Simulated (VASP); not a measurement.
# Si (C2/m) in VASP: relaxation of cell and atoms with PBE

Aim: the relaxation of cell and atoms of Si with PBE.

Everything below comes from runs of VASP 6.6.1. Logs are shortened: lines on timing, memory, paths and dates and some standing lists are left out, and cuts for length are marked.

## (1) The cell of the first run

The structure is monoclinic, space group C2/m (No. 12). The conventional cell has a = 3.276 Å, b = 3.796 Å, c = 2.579 Å, α = 90.00°, β = 91.40°, γ = 90.00°. Si (site symmetry 2/m) has 8 Si at 2.51 to 3.28 Å within 3.3 Å.

## (2) Relaxation of cell and atoms, PBE

INCAR reads:

```
SYSTEM = Si
PREC     = Accurate       ! precision mode
ENCUT    = 600            ! plane-wave cutoff, eV
EDIFF    = 1E-7           ! SCF threshold, eV
ISMEAR   = 0              ! smearing method
SIGMA    = 0.1            ! smearing width, eV
LREAL    = .FALSE.        ! projectors in reciprocal space
LASPH    = .TRUE.         ! aspherical terms in the spheres
NELM     = 60             ! most SCF steps
ALGO     = Normal         ! electronic algorithm
ISIF     = 3              ! what is computed and relaxed
LWAVE    = .FALSE.        ! write WAVECAR
LCHARG   = .FALSE.        ! write CHGCAR
GGA      = PE             ! functional
IBRION   = 2              ! ionic algorithm
NSW      = 100            ! ionic steps
EDIFFG   = -0.01          ! ionic threshold
```

KPOINTS reads:

```
regular mesh
0
G
  22 22 22
  0 0 0
```

POSCAR reads:

```
Si
1.0
    1.6381358371     -1.8981551747      0.0000000000
    1.6381358371      1.8981551747      0.0000000000
   -0.0629169598      0.0000000000      2.5784812513
Si
1
Direct
    0.0000000000      0.0000000000      0.5000000000
```

Potentials or basis: VASP PAW PBE potentials, release 64 (Si).

The run is started by

```sh
$ cat potpaw_PBE.64/Si/POTCAR > POTCAR
$ mpirun -np 1 vasp_std > vasp.out
```

OUTCAR:

```text
SYSTEM = Si
   PREC = Accurate
   ENCUT = 600
   EDIFF = 1E-7
   ISMEAR = 0
   LREAL = .FALSE.
   LASPH = .TRUE.
   NELM = 60
   ISIF = 3
   GGA = PE
   IBRION = 2
   NSW = 100
   EDIFFG = -0.01

 ion  position               nearest neighbor table
   1  0.000  0.000  0.500-

  LATTYP: Found a base centered monoclinic cell.
 ALAT       =     3.2762716742
 B/A-ratio  =     1.1587288012
 C/A-ratio  =     0.7872511822
 COS(beta)  =    -0.0243935215

  Lattice vectors:

 A1 = (   1.6381358371,  -1.8981551747,   0.0000000000)
 A2 = (   1.6381358371,   1.8981551747,   0.0000000000)
 A3 = (  -0.0629169598,   0.0000000000,   2.5784812513)

Analysis of symmetry for initial positions (statically):
=====================================================================
 Subroutine PRICEL returns:
 Original cell was already a primitive cell.

 Routine SETGRP: Setting up the symmetry group for a
 base centered monoclinic supercell.

 Subroutine GETGRP returns: Found  4 space group operations
 (whereof  4 operations were pure point group operations)
 out of a pool of  4 trial point group operations.

The static configuration has the point symmetry C_2h.

Analysis of symmetry for dynamics (positions and initial velocities):
=====================================================================
 Subroutine PRICEL returns:
 Original cell was already a primitive cell.

 Routine SETGRP: Setting up the symmetry group for a
 base centered monoclinic supercell.

 Subroutine GETGRP returns: Found  4 space group operations
 (whereof  4 operations were pure point group operations)
 out of a pool of  4 trial point group operations.

The dynamic configuration has the point symmetry C_2h.

 Subroutine INISYM returns: Found  4 space group operations
 (whereof  4 operations are pure point group operations),
 and found     1 'primitive' translations

----------------------------------------------------------------------------------------

                                     Primitive cell

  volume of cell :      16.0352

  direct lattice vectors                    reciprocal lattice vectors
     1.638135837 -1.898155175  0.000000000     0.305224993 -0.263413659  0.007447729
     1.638135837  1.898155175  0.000000000     0.305224993  0.263413659  0.007447729
[... 100 lines left out ...]
   IALGO  =     38    algorithm
   IMIX   =      4    mixing-type and parameters
     AMIX     =   0.40;   BMIX     =  1.00
     AMIX_MAG =   1.60;   BMIX_MAG =  1.00
  volume/ion in A,a.u.               =      16.04       108.21
  Fermi-wavevector in a.u.,A,eV,Ry     =   1.030551  1.947460 14.449878  1.062036
  Thomas-Fermi vector in A             =   2.164655
   LORBIT       =      0    0 simple, 1 ext, 2 COOP (PROOUT), +10 PAW based schemes
   GGA     = PE    functional components
   LHFCALC =     F    Hartree Fock is set to
   AEXX    =    0.0000 exact exchange contribution
   IVDW    =     0    specifies the selected vdW correction
   LEPSILON=     F    determine dielectric tensor
   LRPA    =     F    only Hartree local field effects (RPA)
 conjugate gradient relaxation of ions
 non-spin polarized calculation
 Gauss-broadening in eV      SIGMA  =   0.10
  energy-cutoff  :      600.00
  volume of cell :       16.04
 maximum number of plane-waves:       553
   NGX =  9   NGY =  9   NGZ = 11

--------------------------------------- Ionic step        1  -------------------------------------------

 number of electron       4.0000000 magnetization

 Free energy of the ion-electron system (eV)
  ---------------------------------------------------
  ext. energy  EPLUGINS =         0.00000000
  ---------------------------------------------------
  free energy    TOTEN  =        -5.05017927 eV

  energy without entropy =       -5.04764131  energy(sigma->0) =       -5.04891029

------------------------ aborting loop because EDIFF is reached ----------------------------------------

  FORCE on cell =-STRESS in cart. coord.  units (eV):
  Direction    XX          YY          ZZ          XY          YZ          ZX
  --------------------------------------------------------------------------------------
  -------------------------------------------------------------------------------------
  Total        0.4326788      0.0925608     -0.3641760      0.0000000      0.0000000      0.0667435
  in kB       43.2315273      9.2483068    -36.3870089      0.0000000      0.0000000      6.6687413
  external PRESSURE =       5.3642751 kB  Pullay stress =       0.0000000 kB
[... 86 lines left out ...]
  FREE ENERGIE OF THE ION-ELECTRON SYSTEM (eV)
  ---------------------------------------------------
  free  energy   TOTEN  =        -5.0635461465 eV

  energy  without entropy=       -5.0613067150  energy(sigma->0) =       -5.06242643

[... ionic steps 4 to 18 ...]

--------------------------------------- Ionic step       19  -------------------------------------------

 number of electron       4.0000000 magnetization

------------------------ aborting loop because EDIFF is reached ----------------------------------------
[... 65 lines left out ...]
--------------------------------------- Ionic step       21  -------------------------------------------

 number of electron       4.0000000 magnetization

 Free energy of the ion-electron system (eV)
  ---------------------------------------------------
  ext. energy  EPLUGINS =         0.00000000
  ---------------------------------------------------
  free energy    TOTEN  =        -5.07339056 eV

  energy without entropy =       -5.07116240  energy(sigma->0) =       -5.07227648

 E-fermi :   8.2791     XC(G=0): -10.6063

 val. band max:        8.2734728052   @ k =   0.5000   0.3636   0.0000
 cond. band min:       8.2838256593   @ k =  -0.2273   0.0909   0.0000
 fundamental gap:      0.0103528541
 Fermi energy:         8.2791279848

 k-point     1 :       0.0000    0.0000    0.0000
  band No.  band energies     occupation
      1      -4.9355      2.00000
      2      15.6784      0.00000
      3      15.6794      0.00000
      4      15.9020      0.00000
      5      15.9035      0.00000
      6      15.9104      0.00000
[... 199 lines left out ...]
 k-point    24 :      -0.4545    0.0455   -0.0000
  band No.  band energies     occupation
      1      -0.6646      2.00000
      2       2.2104      2.00000
      3      17.2782      0.00000
      4      19.1310      0.00000
      5      19.8867      0.00000
      6      22.1867      0.00000

 [... further k-points ...]
[... 5 lines left out ...]
  --------------------------------------------------------------------------------------
  -------------------------------------------------------------------------------------
  Total       -0.0046220      0.0023898     -0.0017995      0.0000000      0.0000000     -0.0004585
  in kB       -0.4561355      0.2358416     -0.1775844      0.0000000      0.0000000     -0.0452524
  external PRESSURE =      -0.1326261 kB  Pullay stress =       0.0000000 kB
[... 16 lines left out ...]
  FREE ENERGIE OF THE ION-ELECTRON SYSTEM (eV)
  ---------------------------------------------------
  free  energy   TOTEN  =        -5.0733905573 eV

  energy  without entropy=       -5.0711623981  energy(sigma->0) =       -5.07227648

 reached required accuracy - stopping structural energy minimisation
```

OSZICAR:

```text
N       E                     dE             d eps       ncg     rms          rms(c)
DAV:   1     0.159400328259E-01    0.15940E-01   -0.18704E+03 33876   0.605E+02
DAV:   2    -0.500444814607E+01   -0.50204E+01   -0.48109E+01 46278   0.462E+01
[... 153 lines left out ...]
  20 F= -.50733829E+01 E0= -.50722660E+01  d E =-.778998E-05
       N       E                     dE             d eps       ncg     rms          rms(c)
DAV:   1    -0.507339803443E+01   -0.15071E-04   -0.41985E-04 43956   0.112E-01    0.144E-02
DAV:   2    -0.507339282340E+01    0.52110E-05   -0.12074E-05 42822   0.260E-02    0.898E-03
DAV:   3    -0.507339050588E+01    0.23175E-05   -0.61976E-06 45672   0.129E-02    0.107E-03
DAV:   4    -0.507339055734E+01   -0.51455E-07   -0.22654E-07 38064   0.386E-03
  21 F= -.50733906E+01 E0= -.50722765E+01  d E =-.154004E-04
```

CONTCAR:

```text
Si
   1.00000000000000
     1.7915249310432331   -1.7892031047780139    0.0227908849416450
     1.7915249310432331    1.7892031047780139    0.0227908849416450
    -0.0318308059920452    0.0000000000000000    2.5320170338974437
  Si
     1
Direct
     0.0000000000000000    1.0000000000000000    0.5000000000000000

  0.00000000E+00  0.00000000E+00  0.00000000E+00
```

It took 24 min on 1 thread of AMD EPYC 9R14 (Zen 4), shared host; peak memory 0.37 GiB.

What came out:

- Free energy: -5.0734 eV
- Relaxed volume: 16.23 Å³/atom
- Relaxed cell: a = 2.532 Å, b = 2.532 Å, c = 2.532 Å, α = 89.99°, β = 89.99°, γ = 89.92°
- Space group after relaxing (to 0.05 Å): Pm-3m (No. 221)
- Energy gained by relaxing: 23.2 meV/atom
- Ionic steps: 21
- Pressure after relaxing: 0.0 GPa
- Band gap on the k mesh: zero (band 2 reaches 15.68 eV, above the bottom of band 3 at 5.37 eV)

Step by step:
```
step  energy change (eV)  largest force (eV/Å)  pressure (GPa)  volume (Å³)
   1              0.0000                0.0000            0.54        16.04
   2             -0.0116                0.0000           -0.27        16.15
   3             -0.0134                0.0000           -0.67        16.26
   4             -0.0142                0.0000           -0.54        16.22
   5             -0.0142                0.0000           -0.56        16.23
   6             -0.0155                0.0000            0.41        16.09
   7             -0.0159                0.0000            1.33        15.96
   8             -0.0166                0.0000            1.33        15.97
   9             -0.0185                0.0000            1.30        15.99
  10             -0.0205                0.0000            1.26        16.03
  11             -0.0198                0.0000            0.92        16.06
  12             -0.0211                0.0000            1.18        16.04
  13             -0.0221                0.0000           -0.09        16.25
  14             -0.0222                0.0000           -0.27        16.28
  15             -0.0225                0.0000           -0.23        16.27
  16             -0.0231                0.0000           -0.11        16.25
  17             -0.0231                0.0000           -0.06        16.24
  18             -0.0232                0.0000            0.06        16.22
  19             -0.0232                0.0000            0.14        16.21
  20             -0.0232                0.0000           -0.12        16.25
  21             -0.0232                0.0000           -0.01        16.23
```

Final structure:
```
CELL_PARAMETERS angstrom
1.79152 -1.78920 0.02279
1.79152 1.78920 0.02279
-0.03183 0.00000 2.53202
ATOMIC_POSITIONS crystal
Si 0.00000 0.00000 0.50000
```
